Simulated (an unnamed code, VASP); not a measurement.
# H: VASP beside the unnamed code

One calculation is typed for both programs; each brings its own data sets. How far apart do they land? Of the first pair: The two relaxations start from unlike cells of this crystal (the structure described is the unnamed code's start), so only their ends are compared.

Program: the unnamed code. Level of theory: plane waves, with VASP 6.6.1 beside it; PBEsol. Results are calculated unless marked as measured.

## 1. The starting structure

It takes space group I4/mmm (No. 139, tetragonal). The conventional cell has a = 3.508 Å, b = 3.508 Å, c = 4.373 Å, α = 90.00°, β = 90.00°, γ = 90.00°. Nearest to H lie 1 H at 0.76 Å.

## 2. VASP: relaxation of cell and atoms, PBEsol

The relaxed volume is the usual yardstick between codes: in a stiff, nearly cubic crystal its relative difference is about their pressure difference at one cell divided by the bulk modulus.

Lines of VASP's logs that name or quote its potential files are left out.

Input file INCAR:

```
SYSTEM = H
PREC = Accurate
ENCUT = 500
EDIFF = 1E-07
NELM = 120
ISMEAR = 0
SIGMA = 0.02
LREAL = .FALSE.
ALGO = Normal
GGA = PS
NBANDS = 7
LORBIT = 11
LWAVE = .FALSE.
LCHARG = .FALSE.
ISIF = 3
IBRION = 2
NSW = 80
EDIFFG = -0.005
LASPH = .TRUE.
GGA_COMPAT = .FALSE.
NELMIN = 4
EFERMI = MIDGAP
KPAR = 2
```

Input file POSCAR:

```
H
1.0
   -1.6769394190      1.6769394190      2.0876213620
    1.6769394190     -1.6769394190      2.0876213620
    1.6769394190      1.6769394190     -2.0876213620
H
2
Direct
    0.9090406774      0.9090406774      0.0000000000
    0.0909593226      0.0909593226      0.0000000000
```

Input file KPOINTS:

```
Automatic mesh
0
Gamma
10 10 10
0 0 0
```

The projector-augmented-wave data sets are H (PBE family, release 64).

The run is started by

```console
> mpirun -np 2 vasp_std
```

Numbers of over 12 decimals in the logs are rounded to 6 here.

The program printed:

```text
[banner, memory and clock lines left out]
running    2 mpi-ranks, on    1 nodes
 distrk:  each k-point on    1 cores,    2 groups
 distr:  one band on    1 cores,    1 groups

 POSCAR found type information on POSCAR H
 POSCAR found :  1 types and       2 ions
|                                                                             |
|               ----> ADVICE to this user running VASP <----                  |
|                                                                             |
|     You enforced a specific xc type in the INCAR file but a different       |
|     [... a line on the potential file left out ...]
|     I HOPE YOU KNOW WHAT YOU ARE DOING!                                     |
|                                                                             |

 LDA part: xc-table for (Slater+PW92), standard interpolation
 POSCAR, INCAR and KPOINTS ok, starting setup
 FFT: planning ... GRIDC
 FFT: planning ... GRID_SOFT
 FFT: planning ... GRID
 WAVECAR not read
 entering main loop
       N       E                     dE             d eps       ncg     rms          rms(c)
DAV:   1    -0.671866936520E+01   -0.67187E+01   -0.44673E+02  1442   0.175E+02
DAV:   2    -0.701427887497E+01   -0.29561E+00   -0.29561E+00  1932   0.108E+01
DAV:   3    -0.701462185019E+01   -0.34298E-03   -0.34298E-03  1631   0.369E-01
DAV:   4    -0.701462227168E+01   -0.42150E-06   -0.42150E-06  1995   0.134E-02
DAV:   5    -0.701462227218E+01   -0.49442E-09   -0.49441E-09  1638   0.300E-04    0.415E+00
DAV:   6    -0.667170465487E+01    0.34292E+00   -0.19035E-01  1463   0.151E+00    0.226E+00
DAV:   7    -0.652137424936E+01    0.15033E+00   -0.35218E-01  1505   0.220E+00    0.239E-01
DAV:   8    -0.652571161955E+01   -0.43374E-02   -0.60798E-03  1540   0.313E-01    0.103E-01
DAV:   9    -0.652547219578E+01    0.23942E-03   -0.68628E-04  1778   0.114E-01    0.124E-02
DAV:  10    -0.652548376149E+01   -0.11566E-04   -0.10283E-05  1610   0.193E-02    0.275E-03
DAV:  11    -0.652548631120E+01   -0.25497E-05   -0.26735E-06  1603   0.834E-03    0.295E-04
DAV:  12    -0.652548648127E+01   -0.17007E-06   -0.43388E-08  1813   0.134E-03    0.273E-04
DAV:  13    -0.652548650362E+01   -0.22359E-07   -0.62218E-09  1610   0.467E-04
   1 F= -.65254865E+01 E0= -.65254865E+01  d E =-.652549E+01
[... from here on, the cycles between the ionic steps are left out ...]
   2 F= -.65255074E+01 E0= -.65255074E+01  d E =-.208475E-04
   3 F= -.65255636E+01 E0= -.65255636E+01  d E =-.770648E-04
   4 F= -.65256479E+01 E0= -.65256479E+01  d E =-.161380E-03
   5 F= -.65257065E+01 E0= -.65257065E+01  d E =-.220025E-03
   6 F= -.65257086E+01 E0= -.65257086E+01  d E =-.211703E-05
   7 F= -.65257149E+01 E0= -.65257149E+01  d E =-.837711E-05
   8 F= -.65257272E+01 E0= -.65257272E+01  d E =-.206967E-04
   9 F= -.65257511E+01 E0= -.65257511E+01  d E =-.445325E-04
  10 F= -.65257955E+01 E0= -.65257955E+01  d E =-.889808E-04
  11 F= -.65258714E+01 E0= -.65258714E+01  d E =-.164873E-03
  12 F= -.65259702E+01 E0= -.65259702E+01  d E =-.263692E-03
  13 F= -.65259489E+01 E0= -.65259489E+01  d E =-.242352E-03
  14 F= -.65259979E+01 E0= -.65259979E+01  d E =-.291364E-03
  15 F= -.65260005E+01 E0= -.65260005E+01  d E =-.265634E-05
 trial-energy change:   -0.000003  1 .order   -0.000003   -0.000003   -0.000002
 step:   0.4287(harm=  0.4287)  dis= 0.00065  next Energy=    -6.526003 (dE=-0.549E-05)
 bond charge predicted
       N       E                     dE             d eps       ncg     rms          rms(c)
DAV:   1    -0.652601046751E+01   -0.99320E-05   -0.64432E-04  1428   0.122E-01    0.179E-02
DAV:   2    -0.652600483711E+01    0.56304E-05   -0.55006E-06  1491   0.119E-02    0.998E-03
DAV:   3    -0.652600311239E+01    0.17247E-05   -0.57501E-06  1449   0.872E-03    0.623E-04
DAV:   4    -0.652600315657E+01   -0.44188E-07   -0.54112E-08  1386   0.140E-03
  16 F= -.65260032E+01 E0= -.65260032E+01  d E =-.526445E-05
 curvature:  -7.53 expect dE=-0.139E-05 dE for cont linesearch -0.332E-08
 trial: gam= 0.00000 g(F)=  0.654E-07 g(S)=  0.120E-06 ort =-0.630E-06 (trialstep = 0.183E+00)
 search vector abs. value=  0.185E-06
 reached required accuracy - stopping structural energy minimisation
```

Parts of OUTCAR (step 2):

```text
ion  position               nearest neighbor table
   1  0.909  0.909  0.000-   2 0.76
   2  0.091  0.091  0.000-   1 0.76

  LATTYP: Found a body centered tetragonal cell.
 ALAT       =     3.3538788380
 C/A-ratio  =     1.2448996895

 Subroutine GETGRP returns: Found 16 space group operations
 (whereof 16 operations were pure point group operations)

The static configuration has the point symmetry D_4h.

 Found    102 irreducible k-points:

   k-points           NKPTS =    102   k-points in BZ     NKDIM =    102   number of bands    NBANDS=      7

   dimension x,y,z NGX =    24 NGY =   24 NGZ =   24
   dimension x,y,z NGXF=    48 NGYF=   48 NGZF=   48

   ENCUT  =  500.0 eV  36.75 Ry    6.06 a.u.   5.76  5.76  5.76*2*pi/ulx,y,z

   NELECT =       2.0000    total number of electrons

 k-points in reciprocal lattice and weights: Automatic mesh
   0.00000000  0.00000000  0.00000000       0.001
   0.10000000  0.00000000 -0.00000000       0.008
   0.20000000  0.00000000 -0.00000000       0.008
   0.30000000  0.00000000 -0.00000000       0.008
   0.40000000 -0.00000000  0.00000000       0.008
   0.50000000  0.00000000 -0.00000000       0.004
   0.10000000  0.10000000  0.00000000       0.008
   0.20000000  0.10000000  0.00000000       0.016
   0.30000000  0.10000000 -0.00000000       0.016
[...]
-0.40000000 -0.40000000  0.40000000       0.002
   0.50000000  0.50000000  0.50000000       0.001

 average (electrostatic) potential at core
       1 -39.4888       2 -39.4888

 E-fermi :  -3.4868

 k-point     1 :       0.0000    0.0000    0.0000
  band No.  band energies     occupation
      1     -10.4481      2.00000
      2       6.1261      0.00000
      3       9.3185      0.00000
      4      16.0919      0.00000
      5      16.0919      0.00000
      6      18.0667      0.00000
    ...

 k-point     2 :       0.1000    0.0000   -0.0000
  band No.  band energies     occupation
      1     -10.3121      2.00000
      2       5.4581      0.00000
      3       9.5950      0.00000
      4      14.7551      0.00000
      5      15.2756      0.00000
      6      18.2623      0.00000
    ...

 k-point     3 :       0.2000    0.0000   -0.0000
  band No.  band energies     occupation
      1      -9.9286      2.00000
      2       4.0228      0.00000
      3       9.9337      0.00000
      4      12.7683      0.00000
      5      14.2197      0.00000
      6      18.2401      0.00000
    ...

  Total       -0.0006019     -0.0006019      0.0020596      0.0000000      0.0000000      0.0000000
  in kB       -0.0435564     -0.0435564      0.1490447      0.0000000      0.0000000      0.0000000
  external PRESSURE =       0.0206439 kB  Pullay stress =       0.0000000 kB

  energy-cutoff  :      500.00
  volume of cell :       22.14
      direct lattice vectors                 reciprocal lattice vectors
    -1.644171416  1.644171416  2.047478431     0.000000000  0.304104545  0.244202817
     1.644171416 -1.644171416  2.047478431     0.304104545  0.000000000  0.244202817
     1.644171416  1.644171416 -2.047478431     0.304104545  0.304104545  0.000000000

 POSITION                                       TOTAL-FORCE (eV/Angst)
 -----------------------------------------------------------------------------------
      0.00000      0.00000      3.71513         0.000000      0.000000     -0.000823
      0.00000      0.00000      0.37983        -0.000000     -0.000000      0.000823
 -----------------------------------------------------------------------------------
    total drift:                               -0.000000      0.000000     -0.000000

  FREE ENERGIE OF THE ION-ELECTRON SYSTEM (eV)
  ---------------------------------------------------
  free  energy   TOTEN  =        -6.5260031566 eV

  energy  without entropy=       -6.5260031566  energy(sigma->0) =       -6.52600316

 reached required accuracy - stopping structural energy minimisation

 total charge
# of ion       s       p       d       tot
------------------------------------------
    1        0.595   0.027   0.000   0.622
    2        0.595   0.027   0.000   0.622
--------------------------------------------------
tot          1.190   0.053   0.000   1.244

[... 3 further parts left out ...]
```

CONTCAR:

```
H
   1.00000000000000
    -1.6441714162857888    1.6441714162857888    2.0474784314829186
     1.6441714162857888   -1.6441714162857888    2.0474784314829186
     1.6441714162857888    1.6441714162857888   -2.0474784314829186
  H
     2
Direct
     0.9072444832213782    0.9072444832213782    0.0000000000000000
     0.0927555167786219    0.0927555167786219    0.0000000000000000
```

## 3. The unnamed code: relaxation of cell and atoms, PBEsol

The unnamed code runs on its default PAW (the set named soft_2) files.

Its own start cell and the same functional, mesh and smearing now go to the unnamed code, which takes its cutoff from its data sets.

Input file input.yaml:

```yaml
crystal:
  lattice:
    - [-1.7538633296, 1.7538633296, 2.1865338374]
    - [1.7538633296, -1.7538633296, 2.1865338374]
    - [1.7538633296, 1.7538633296, -2.1865338374]
  atoms:
    - { symbol: H, position: [0.9131797438, 0.9131797438, 0.0] }
    - { symbol: H, position: [0.0868202562, 0.0868202562, 0.0] }
kpoints:
  mp_grid: { grid: [10, 10, 10] }
hamiltonian:
  xc: pbesol
scf:
  occupations: { method: gaussian, width: 0.02 }
output:
  forces: true
  stress: true
  eigenvalues: true
  write_density: true
  write_potential: true
  elf: true
  volumetric_format: npy
relax:
  adjacent_minimum: "off"
  f_tol: 0.005
  max_steps: 80
  cell: { stress_tol: 0.05 }
```

The run is started by

```console
> dft run input.yaml --threads 4 --pin off --max-ram 7168MiB --backend cpu --events-out ev --progress --plain --runs-dir out
```

The program printed:

```text
Engine: dft, x86_64-unknown-linux-gnu
Pseudopotentials: kind: paw
Pseudopotential: H, paw, valence charge 1, recommended cutoff 420 eV (normal), H.paw
Functional definition: PBEsol
  exchange = pbesol_x
  correlation = pbesol_c
Crystal: 2 atoms, lattice volume = 26.903 Å³
Basis set: ecut = 420 eV, 527 PW (Γ), exchange–correlation on 48×48×48 points (8 copies of the dense FFT grid, shifted against one another)
Bands: 5, of which v1, the nominal top of the filled ones, is band 1 counted from 1 (0 counted from 0)
Symmetry: 16 space group operations
Space group: I4/mmm (ITA 139), of the structure as read, at distance tolerance 3.0e-5 Å
k-points: 102 of 1000
Non-local potential: H, projectors of the file, l = 0: 2, l = 1: 1
PAW form: soft (Blöchl's): semilocal exchange-correlation on the pseudo side does not see the compensation charge
PAW one-centre angular grid: H, 110 points (default); XC on 64 Gauss nodes
Initial density: superposition of atomic densities (neutral atoms: chi_scale 0, normalization atom), corrected by the library's trained network
Initial wavefunctions: pseudopotential atomic-orbital guess
Functional: x = pbesol(κ = 0.804, μ = 0.123457), c = pbesol(β = 0.046)
SCF iter   1: F=—  HF=-31.232786 eV  |F-HF|=—  |Δ(HF+E_count)|=         —  Δρ=3.12e-3  dr2=1.73e-3  ethr=1.77e-3  ⟨swp⟩=3.5  Hψ=4566  notcnv=0
preconditioner: auto → none  [insulator: Δε(μ)=8.806 eV  Ē_g=15.854 eV  σ=0.020 eV  W_gap=1.00  n_scr=0 (ndim 8)  ℏωp=10.1 eV  f_vac=0.019  D(μ)=0.00/eV (n_scr^D=0)  ε∞_Penn≈1.4]
SCF iter   2: F=—  HF=-31.232662 eV  |F-HF|=—  |Δ(HF+E_count)|=   1.24e-4  Δρ=1.12e-3  dr2=2.04e-4  ethr=8.65e-5  ⟨swp⟩=1.2  Hψ=1354  notcnv=0
SCF iter   3: F=—  HF=-31.232731 eV  |F-HF|=—  |Δ(HF+E_count)|=   6.94e-5  Δρ=9.22e-5  dr2=7.33e-7  ethr=1.02e-5  ⟨swp⟩=2.8  Hψ=747  notcnv=0
SCF iter   4: F=—  HF=-31.232737 eV  |F-HF|=—  |Δ(HF+E_count)|=   5.40e-6  Δρ=9.50e-6  dr2=1.81e-8  ethr=3.66e-8  ⟨swp⟩=2.0  Hψ=612  notcnv=0
iter 5 did not close the SCF: its close was put off for the readings that it lacked (scf_convergence_deferred on its scf_iter line)
SCF iter   5: F=-31.232737 eV  HF=-31.232737 eV  |F-HF|=1.94e-10  |Δ(HF+E_count)|=   6.51e-9  Δρ=3.54e-7  dr2=3.70e-11  ethr=9.06e-10  ⟨swp⟩=2.0  Hψ=612  notcnv=0
SCF iter   6: F=-31.232737 eV  HF=-31.232737 eV  |F-HF|=1.46e-13  |Δ(HF+E_count)|=  2.02e-10  Δρ=5.88e-8  dr2=5.71e-13  ethr=1.85e-12  ⟨swp⟩=3.1  Hψ=1538  notcnv=0
SCF 1 converged in 6 iterations: F = -31.232737 eV  dr2 = 5.71e-13
  greatest PAW one-centre occupation: 0.364 electrons in one spin orbital (limit 2), on the H atom at site 1 (counted from 0), in its partial waves of l = 0
relax step   1: F+E_penalty+E_count = -31.23273670 eV  Δ(F+E_penalty+E_count) = +0.000e0 eV  max|allowed force component| = 1.605e-3 eV/Å  Δτ_max = 0.0000 Å  P = +0.024 GPa  Ω = 26.903 Å³  (6 SCF iters, accepted)
Initial density: handed on by an earlier stage of this run
Initial wavefunctions: pseudopotential atomic-orbital guess (no wavefunctions were taken with the density)
iter 1 solved again at ethr=5.17e-8 eV; its pass at ethr=3.10e-3 eV (dr2=1.03e-6 eV) is discarded
SCF iter   1: F=—  HF=-31.232736 eV  |F-HF|=—  |Δ(HF+E_count)|=         —  Δρ=1.95e-7  dr2=5.01e-12  ethr=5.17e-8  ⟨swp⟩=2.2  Hψ=6058  notcnv=0
eigensolver tolerance schedule: the retry pair's looser diagonalisation over-reported the residual by 206232.08 of it (diagonalisation noise at an unbounded share of the residual, at the tolerance the schedule requests for it); recorded, not acted on — ethr = c·dr2/N_el stays at c = 1.0e-1
preconditioner: auto → none  [insulator: Δε(μ)=8.865 eV  Ē_g=15.899 eV  σ=0.020 eV  W_gap=1.00  n_scr=0 (ndim 8)  ℏωp=10.1 eV  f_vac=0.019  D(μ)=0.00/eV (n_scr^D=0)  ε∞_Penn≈1.4]
SCF iter   2: F=—  HF=-31.232737 eV  |F-HF|=—  |Δ(HF+E_count)|=   5.16e-7  Δρ=7.38e-8  dr2=5.44e-13  ethr=1.00e-12  ⟨swp⟩=6.3  Hψ=2680  notcnv=0
SCF iter   3: F=-31.232737 eV  HF=-31.232737 eV  |F-HF|=9.81e-13  |Δ(HF+E_count)|=  1.32e-12  Δρ=4.52e-8  dr2=1.80e-13  ethr=1.00e-12  ⟨swp⟩=2.9  Hψ=1415  notcnv=0
SCF 2 converged in 3 iterations: F = -31.232737 eV  dr2 = 1.80e-13
relax step   2: F+E_penalty+E_count = -31.23273670 eV  Δ(F+E_penalty+E_count) = +1.776e-14 eV  max|allowed force component| = 1.606e-3 eV/Å  Δτ_max = 0.0000 Å  P = +0.024 GPa  Ω = 26.903 Å³  stress off target by 2.89e-2 GPa  SCF on the basis re-selected at this cell (its energy is not comparable with the rows above)  (3 SCF iters)
basis re-selected at this cell: Δ(F+E_penalty+E_count) = +1.776e-14 eV, ΔP = -0.000 GPa vs the last step (what re-selecting the basis moved, of the pressure what is left beyond the Pulay correction that the steps carried, after the strain that the cell walked since its last selection, with what the two solves' SCF thresholds leave and, on support functions, any second-order correction that the steps lacked; it is no  [...]
SCF converged after 3 iterations
Free energy (F): -31.232737 eV
Harris-Foulkes:  -31.232737 eV  (|F-HF|=9.81e-13)
Internal energy: -31.232737 eV  (E = F + TS)
E sigma→0 (E₀):  -31.232737 eV
Fermi energy:    -3.650081 eV
--- Per-component energies (eV) ---
  E_band       = -17.588465
  E_kinetic    = 26.288040
  E_local      = -45.368297  (includes V_loc(G=0)·N_el)
  E_nonlocal   = 3.258599
  E_hartree    = 10.765995
  E_xc         = -16.963997
  E_vxc        = -21.977192  (∫ρ·V_xc dr)
  E_paw        = -1.044876  (= ΣΔE_a)
  E_vpaw       = -1.319062  (= ΣTr[D̂ρ^β])
  E_aug_tail   = -0.002541  (compensation charges beyond the density's cutoff)
  E_ewald      = -8.165660
  E_smearing   = -0.000000  (= −TS)
  E_closure    = 0.000000  (closes the sum)
  Σ components = -31.232737   (vs F -31.232737, Δ=0.00e0)
--- Forces (eV/Å), atoms counted from 1 ---
  atom   1  H      0.00000000     0.00000000     0.00160619
  atom   2  H     -0.00000000    -0.00000000    -0.00160619
  max |Σ_I F_I| component: 4.34e-19 eV/Å
--- Stress (GPa, compression-positive) ---
        0.020860       0.000000       0.000000
        0.000000       0.020860       0.000000
        0.000000       0.000000       0.028865
  P = ⅓ Tr σ = 0.0235 GPa (0.235 kbar)
--- Band table (eV; the first three rows and the last of 102) ---
  k-point 0: bands = ["-10.0255", "4.7106", "8.0641", "14.0099", "14.0099"]
  k-point 1: bands = ["-9.9046", "4.4229", "7.6610", "13.1247", "14.3563"]
  k-point 2: bands = ["-9.5708", "3.7747", "6.8205", "11.7726", "12.4559"]
  k-point 101: bands = ["-8.0828", "1.6647", "6.8672", "7.5464", "7.5464"]
--- Relaxed structure (1 steps of the walk, 1 accepted, 1 SCFs on fresh bases) ---
  F+E_penalty+E_count = -31.23273670 eV   max|allowed force component| = 1.606e-3 eV/Å   (the final SCF, on the basis selected at the relaxed cell)
  cell:  # Å, volume = 26.9034 Å³
    - [-1.7538633296, 1.7538633296, 2.1865338374]
    - [1.7538633296, -1.7538633296, 2.1865338374]
    - [1.7538633296, 1.7538633296, -2.1865338374]
  atoms:
    - { symbol: H, position: [0.9131797438, 0.9131797438, 0.0] }
    - { symbol: H, position: [0.0868202562, 0.0868202562, 0.0] }
```

The job ended after 0.64 s (4 threads of Intel Xeon 6975P-C (Granite Rapids), shared host).

## 4. Side by side

Known differences besides the potentials themselves: the cutoff is 420 eV in the unnamed code and 500 eV in VASP; the unnamed code adds a Pulay correction to the stress that steers its cell, VASP none. Total energies have different zeros and are not compared.

Both answers:

| quantity | unnamed code | VASP | difference |
| --- | --- | --- | --- |
| volume (Å³) | 26.90 | 22.14 | +21.52 % |
| edge a after relaxation, in the typed setting (Å) | 3.307 | 3.098 | +6.72 % |

[end of part 1 of 2]

[Lines on the potential files, build, host, timing and source positions are cut from VASP's logs without a mark.]

[Logs are printed without paths, hosts, clocks, repeated set-up lines and the standing remarks that a program may print on its own settings, such as how far it seeks lower states.]

[Hosts, paths, dates, database ids (printed as entryN), source tags and the programs' standing remarks are cut or masked in the printed files.]

[VASP runs that did not converge can be left out without a line of their own.]
